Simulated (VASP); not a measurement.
# CdPd (P4/mmm) in VASP: single point with PBEsol

Aim: the single point of CdPd with PBEsol.

All numbers are computed with VASP 6.6.1; they aren't measurements. Logs are shortened: lines on timing, memory, paths and dates and some standing lists are left out, and cuts for length are marked.

## Step 1: The cell of the first run

It takes space group P4/mmm (No. 123, tetragonal). Conventional cell: a = 3.028 Å, b = 3.028 Å, c = 3.631 Å, α = 90.00°, β = 90.00°, γ = 90.00°. Cd (site symmetry 4/mmm) has 8 Pd at 2.81 Å and 6 Cd at 3.03 to 3.63 Å within 3.7 Å. Pd (site symmetry 4/mmm) has 8 Cd at 2.81 Å and 6 Pd at 3.03 to 3.63 Å within 3.7 Å.

## Step 2: Single point, PBEsol, collinear spin, zero start

Contents of INCAR:

```
PREC     = Accurate       # precision mode
ENCUT    = 520            # plane-wave cutoff, eV
EDIFF    = 1E-6           # SCF threshold, eV
ISMEAR   = 0              # smearing method
SIGMA    = 0.1            # smearing width, eV
LREAL    = False          # projectors in reciprocal space
LASPH    = True           # aspherical terms in the spheres
NELM     = 150            # most SCF steps
ALGO     = Normal         # electronic algorithm
ISIF     = 2              # what is computed and relaxed
LWAVE    = False          # write WAVECAR
LCHARG   = False          # write CHGCAR
ISPIN    = 2              # spin polarisation
MAGMOM   = 0 0            # initial moments
LORBIT   = 11             # projections on sites
LMAXMIX  = 4              # l up to which the mixer works
GGA      = PS             # functional
NBANDS   = 22             # bands
```

Contents of KPOINTS:

```
regular mesh
0
Gamma
  8 8 6
```

Contents of POSCAR:

```
CdPd
1.0
    3.0276000000      0.0000000000      0.0000000000
    0.0000000000      3.0276000000      0.0000000000
    0.0000000000      0.0000000000      3.6310000000
Cd Pd
1 1
Direct
    0.0000000000      0.0000000000      0.0000000000
    0.5000000000      0.5000000000      0.5000000000
```

Potentials or basis: VASP PAW PBE potentials, release 64 (Cd, Pd).

The run is started by

```sh
$ cat potpaw_PBE.64/Cd/POTCAR potpaw_PBE.64/Pd/POTCAR > POTCAR
$ mpirun -np 1 vasp_std > vasp.out
```

OUTCAR:

```text
PREC = Accurate
   ENCUT = 520
   EDIFF = 1E-6
   ISMEAR = 0
   LREAL = False
   LASPH = True
   NELM = 150
   ISIF = 2
   ISPIN = 2
   LORBIT = 11
   GGA = PS

 ion  position               nearest neighbor table
   1  0.000  0.000  0.000-   2 2.81   2 2.81   2 2.81   2 2.81   2 2.81   2 2.81   2 2.81   2 2.81

   2  0.500  0.500  0.500-   1 2.81   1 2.81   1 2.81   1 2.81   1 2.81   1 2.81   1 2.81   1 2.81

  LATTYP: Found a simple tetragonal cell.
 ALAT       =     3.0276000000
 C/A-ratio  =     1.1992997754

  Lattice vectors:

 A1 = (   3.0276000000,   0.0000000000,   0.0000000000)
 A2 = (   0.0000000000,   3.0276000000,   0.0000000000)
 A3 = (   0.0000000000,   0.0000000000,   3.6310000000)

Analysis of symmetry for initial positions (statically):
=====================================================================
 Subroutine PRICEL returns:
 Original cell was already a primitive cell.

 Routine SETGRP: Setting up the symmetry group for a
 simple tetragonal supercell.

 Subroutine GETGRP returns: Found 16 space group operations
 (whereof 16 operations were pure point group operations)
 out of a pool of 16 trial point group operations.

The static configuration has the point symmetry D_4h.

Analysis of symmetry for dynamics (positions and initial velocities):
=====================================================================
 Subroutine PRICEL returns:
 Original cell was already a primitive cell.

 Routine SETGRP: Setting up the symmetry group for a
 simple tetragonal supercell.

 Subroutine GETGRP returns: Found 16 space group operations
 (whereof 16 operations were pure point group operations)
 out of a pool of 16 trial point group operations.

The dynamic configuration has the point symmetry D_4h.

Analysis of structural, dynamic, and magnetic symmetry:
=====================================================================
 Subroutine PRICEL returns:
 Original cell was already a primitive cell.

 Routine SETGRP: Setting up the symmetry group for a
 simple tetragonal supercell.

 Subroutine GETGRP returns: Found 16 space group operations
 (whereof 16 operations were pure point group operations)
 out of a pool of 16 trial point group operations.

The overall configuration has the point symmetry D_4h.

 Subroutine INISYM returns: Found 16 space group operations
 (whereof 16 operations are pure point group operations),
 and found     1 'primitive' translations

----------------------------------------------------------------------------------------

                                     Primitive cell

  volume of cell :      33.2831

  direct lattice vectors                    reciprocal lattice vectors
     3.027600000  0.000000000  0.000000000     0.330294623  0.000000000  0.000000000
     0.000000000  3.027600000  0.000000000     0.000000000  0.330294623  0.000000000
     0.000000000  0.000000000  3.631000000     0.000000000  0.000000000  0.275406224

  length of vectors
     3.027600000  3.027600000  3.631000000     0.330294623  0.330294623  0.275406224

  position of ions in fractional coordinates (direct lattice)
     0.000000000  0.000000000  0.000000000
     0.500000000  0.500000000  0.500000000

  ion indices of the primitive-cell ions
   primitive index   ion index
                 1           1
                 2           2

----------------------------------------------------------------------------------------

 KPOINTS: regular mesh

Automatic generation of k-mesh.
 Grid dimensions read from file:
 generate k-points for:    8    8    6

 Generating k-lattice:

  Cartesian coordinates                     Fractional coordinates (reciprocal lattice)
     0.041286828  0.000000000  0.000000000     0.125000000  0.000000000  0.000000000
     0.000000000  0.041286828  0.000000000     0.000000000  0.125000000  0.000000000
     0.000000000  0.000000000  0.045901037     0.000000000  0.000000000  0.166666667

  Length of vectors
     0.041286828  0.041286828  0.045901037

  Shift w.r.t. Gamma in fractional coordinates (k-lattice)
     0.000000000  0.000000000  0.000000000

 Subroutine IBZKPT returns following result:
 ===========================================

 Found     60 irreducible k-points:

 Following reciprocal coordinates:
            Coordinates               Weight
  0.000000  0.000000  0.000000      1.000000
  0.125000  0.000000  0.000000      4.000000
  0.250000  0.000000  0.000000      4.000000
  0.375000  0.000000  0.000000      4.000000
  0.500000  0.000000  0.000000      2.000000
  0.125000  0.125000  0.000000      4.000000
[... 16 lines left out ...]
  0.375000  0.125000  0.166667     16.000000
  0.500000  0.125000  0.166667      8.000000
 [... further k-points ...]
   k-points           NKPTS =     60   k-points in BZ     NKDIM =     60   number of bands    NBANDS=     22
   number of dos      NEDOS =    301   number of ions     NIONS =      2
   total plane-waves  NPLWV =  16128
   dimension x,y,z NGX =    24 NGY =   24 NGZ =   28
   dimension x,y,z NGXF=    48 NGYF=   48 NGZF=   56
   ions per type =               1   1
   NGX,Y,Z   is equivalent  to a cutoff of  13.18, 13.18, 12.82 a.u.
   NGXF,Y,Z  is equivalent  to a cutoff of  26.36, 26.36, 25.64 a.u.
 SYSTEM =  unknown system
   PREC   = accura    normal or accurate (medium, high low for compatibility)
   ISTART =      0    job   : 0-new  1-cont  2-samecut
   ICHARG =      2    charge: 1-file 2-atom 10-const
   ISPIN  =      2    spin polarized calculation?
   LNONCOLLINEAR =      F non collinear calculations
   LSORBIT =      F    spin-orbit coupling
   LASPH  =      T    aspherical Exc in radial PAW
   ENCUT  =  520.0 eV  38.22 Ry    6.18 a.u.   5.63  5.63  6.75*2*pi/ulx,y,z
   NELM   =    150;   NELMIN=  2; NELMDL= -5     # of ELM steps
   EDIFF  = 0.1E-05   stopping-criterion for ELM
   LREAL  =      F    real-space projection
   EDIFFG = 0.1E-04   stopping-criterion for IOM
   NSW    =      0    number of steps for IOM
   IBRION =     -1    ionic relax: 0-MD 1-quasi-New 2-CG
   NFREE  =      0    steps in history (QN), initial steepest desc. (CG)
   ISIF   =      2    stress and relaxation
   ISYM   =      2    0-nonsym 1-usesym 2-fastsym
   POTIM  = 0.5000    time-step for ionic-motion
   TEBEG  =    0.0;   TEEND  =   0.0 temperature during run
   PSTRESS=    0.0 pullay stress
   NELECT =      22.0000    total number of electrons
   NUPDOWN=      -1.0000    fix difference up-down
   EMIN   =  10.00;   EMAX   =-10.00  energy-range for DOS
   EFERMI =   0.00;   METHOD = LEGACY
   ISMEAR =     0;   SIGMA  =   0.10  broadening in eV -4-tet -1-fermi 0-gaus
   EFERMI_NEDOS =   21; number of points for ismear=-14 and -15
   IALGO  =     38    algorithm
   IMIX   =      4    mixing-type and parameters
     AMIX     =   0.40;   BMIX     =  1.00
     AMIX_MAG =   1.60;   BMIX_MAG =  1.00
  volume/ion in A,a.u.               =      16.64       112.30
  Fermi-wavevector in a.u.,A,eV,Ry     =   1.426072  2.694884 27.669896  2.033680
  Thomas-Fermi vector in A             =   2.546388
   LORBIT       =     11    0 simple, 1 ext, 2 COOP (PROOUT), +10 PAW based schemes
   GGA     = PS    functional components
   LHFCALC =     F    Hartree Fock is set to
   AEXX    =    0.0000 exact exchange contribution
   IVDW    =     0    specifies the selected vdW correction
   LEPSILON=     F    determine dielectric tensor
   LRPA    =     F    only Hartree local field effects (RPA)
 spin polarized calculation
 Gauss-broadening in eV      SIGMA  =   0.10
  energy-cutoff  :      520.00
  volume of cell :       33.28
 maximum number of plane-waves:       912
 NGX is ok and might be reduce to    24
   NGX = 11   NGY = 11   NGZ = 13

 number of electron      21.9999995 magnetization      -0.0000002

 number of electron      21.9999995 magnetization       0.0000007

 Free energy of the ion-electron system (eV)
  ---------------------------------------------------
  ext. energy  EPLUGINS =         0.00000000
  ---------------------------------------------------
  free energy    TOTEN  =        -7.99459883 eV

  energy without entropy =       -7.99273315  energy(sigma->0) =       -7.99366599

 E-fermi :   6.1759     XC(G=0): -12.6373

 val. band max:        6.1683344670   @ k =   0.5000   0.5000   0.0000
 cond. band min:       6.3473033788   @ k =   0.5000   0.1250   0.3333
 fundamental gap:      0.1789689118
 Fermi energy:         6.1759051408

 spin component 1

 k-point     1 :       0.0000    0.0000    0.0000
  band No.  band energies     occupation
      1      -3.1273      1.00000
      2      -2.9724      1.00000
      3      -2.4299      1.00000
      4      -2.0715      1.00000
      5      -2.0715      1.00000
      6      -1.8210      1.00000
[... 14 lines left out ...]
     21      27.5542      0.00000
     22      30.4602      0.00000
[... 552 lines left out ...]
  band No.  band energies     occupation
      1      -2.6437      1.00000
      2      -2.6000      1.00000
      3      -2.3562      1.00000
      4      -2.1022      1.00000
      5      -2.0305      1.00000
      6       2.0425      1.00000
[... 14 lines left out ...]
     21      27.8062      0.00000
     22      28.4210      0.00000

 [... further k-points ...]

 spin component 2

 k-point     1 :       0.0000    0.0000    0.0000
  band No.  band energies     occupation
      1      -3.1273      1.00000
      2      -2.9724      1.00000
      3      -2.4299      1.00000
      4      -2.0715      1.00000
      5      -2.0715      1.00000
      6      -1.8210      1.00000
[... 14 lines left out ...]
     21      27.5542      0.00000
     22      30.4602      0.00000
[... 552 lines left out ...]
  band No.  band energies     occupation
      1      -2.6437      1.00000
      2      -2.6000      1.00000
      3      -2.3562      1.00000
      4      -2.1022      1.00000
      5      -2.0305      1.00000
      6       2.0425      1.00000
[... 14 lines left out ...]
     21      27.8062      0.00000
     22      28.4210      0.00000

 [... further k-points ...]

------------------------ aborting loop because EDIFF is reached ----------------------------------------

  FORCE on cell =-STRESS in cart. coord.  units (eV):
  Direction    XX          YY          ZZ          XY          YZ          ZX
  --------------------------------------------------------------------------------------
  -------------------------------------------------------------------------------------
  Total       -0.1940648     -0.1940648      0.0811572      0.0000000     -0.0000000      0.0000000
  in kB       -9.3418753     -9.3418753      3.9067387      0.0000000     -0.0000000      0.0000000
  external PRESSURE =      -4.9256706 kB  Pullay stress =       0.0000000 kB

 VOLUME and BASIS-vectors are now :
 -----------------------------------------------------------------------------
  energy-cutoff  :      520.00
  volume of cell :       33.28
      direct lattice vectors                 reciprocal lattice vectors
     3.027600000  0.000000000  0.000000000     0.330294623  0.000000000  0.000000000
     0.000000000  3.027600000  0.000000000     0.000000000  0.330294623  0.000000000
     0.000000000  0.000000000  3.631000000     0.000000000  0.000000000  0.275406224

 POSITION                                       TOTAL-FORCE (eV/Angst)
 -----------------------------------------------------------------------------------
      0.00000      0.00000      0.00000         0.000000      0.000000      0.000000
      1.51380      1.51380      1.81550         0.000000      0.000000      0.000000
 -----------------------------------------------------------------------------------
    total drift:                                0.000000      0.000000     -0.000000

  FREE ENERGIE OF THE ION-ELECTRON SYSTEM (eV)
  ---------------------------------------------------
  free  energy   TOTEN  =        -7.9945988287 eV

  energy  without entropy=       -7.9927331545  energy(sigma->0) =       -7.99366599

 total charge

# of ion       s       p       d       tot
------------------------------------------
    1        0.509   0.381   9.502  10.392
    2        0.415   0.400   8.605   9.420
--------------------------------------------------
tot          0.924   0.781  18.108  19.813

 magnetization (x)

# of ion       s       p       d       tot
------------------------------------------
    1        0.000   0.000   0.000   0.000
    2       -0.000   0.000  -0.000  -0.000
--------------------------------------------------
tot          0.000   0.000  -0.000  -0.000
```

It took 53 s on 1 thread of Intel Xeon Platinum 8259CL at 2.50GHz (Skylake/Cascade Lake), shared host; peak memory 0.2 GiB.

Results:

| Quantity | Value |
| --- | --- |
| Free energy | -7.9946 eV |
| Pressure | -0.5 GPa |
| Band gap on the k mesh | zero (filled and empty bands overlap) |
| Net moment | 0.00 μB per cell |
| Valence electrons inside the program's atomic spheres | Cd 10.39; Pd 9.42 |

Caveat: the PAW data sets were made with another functional, which shifts forces and pressure a little.

The gap in the log of VASP goes by the Fermi energy; the results here count the filled bands.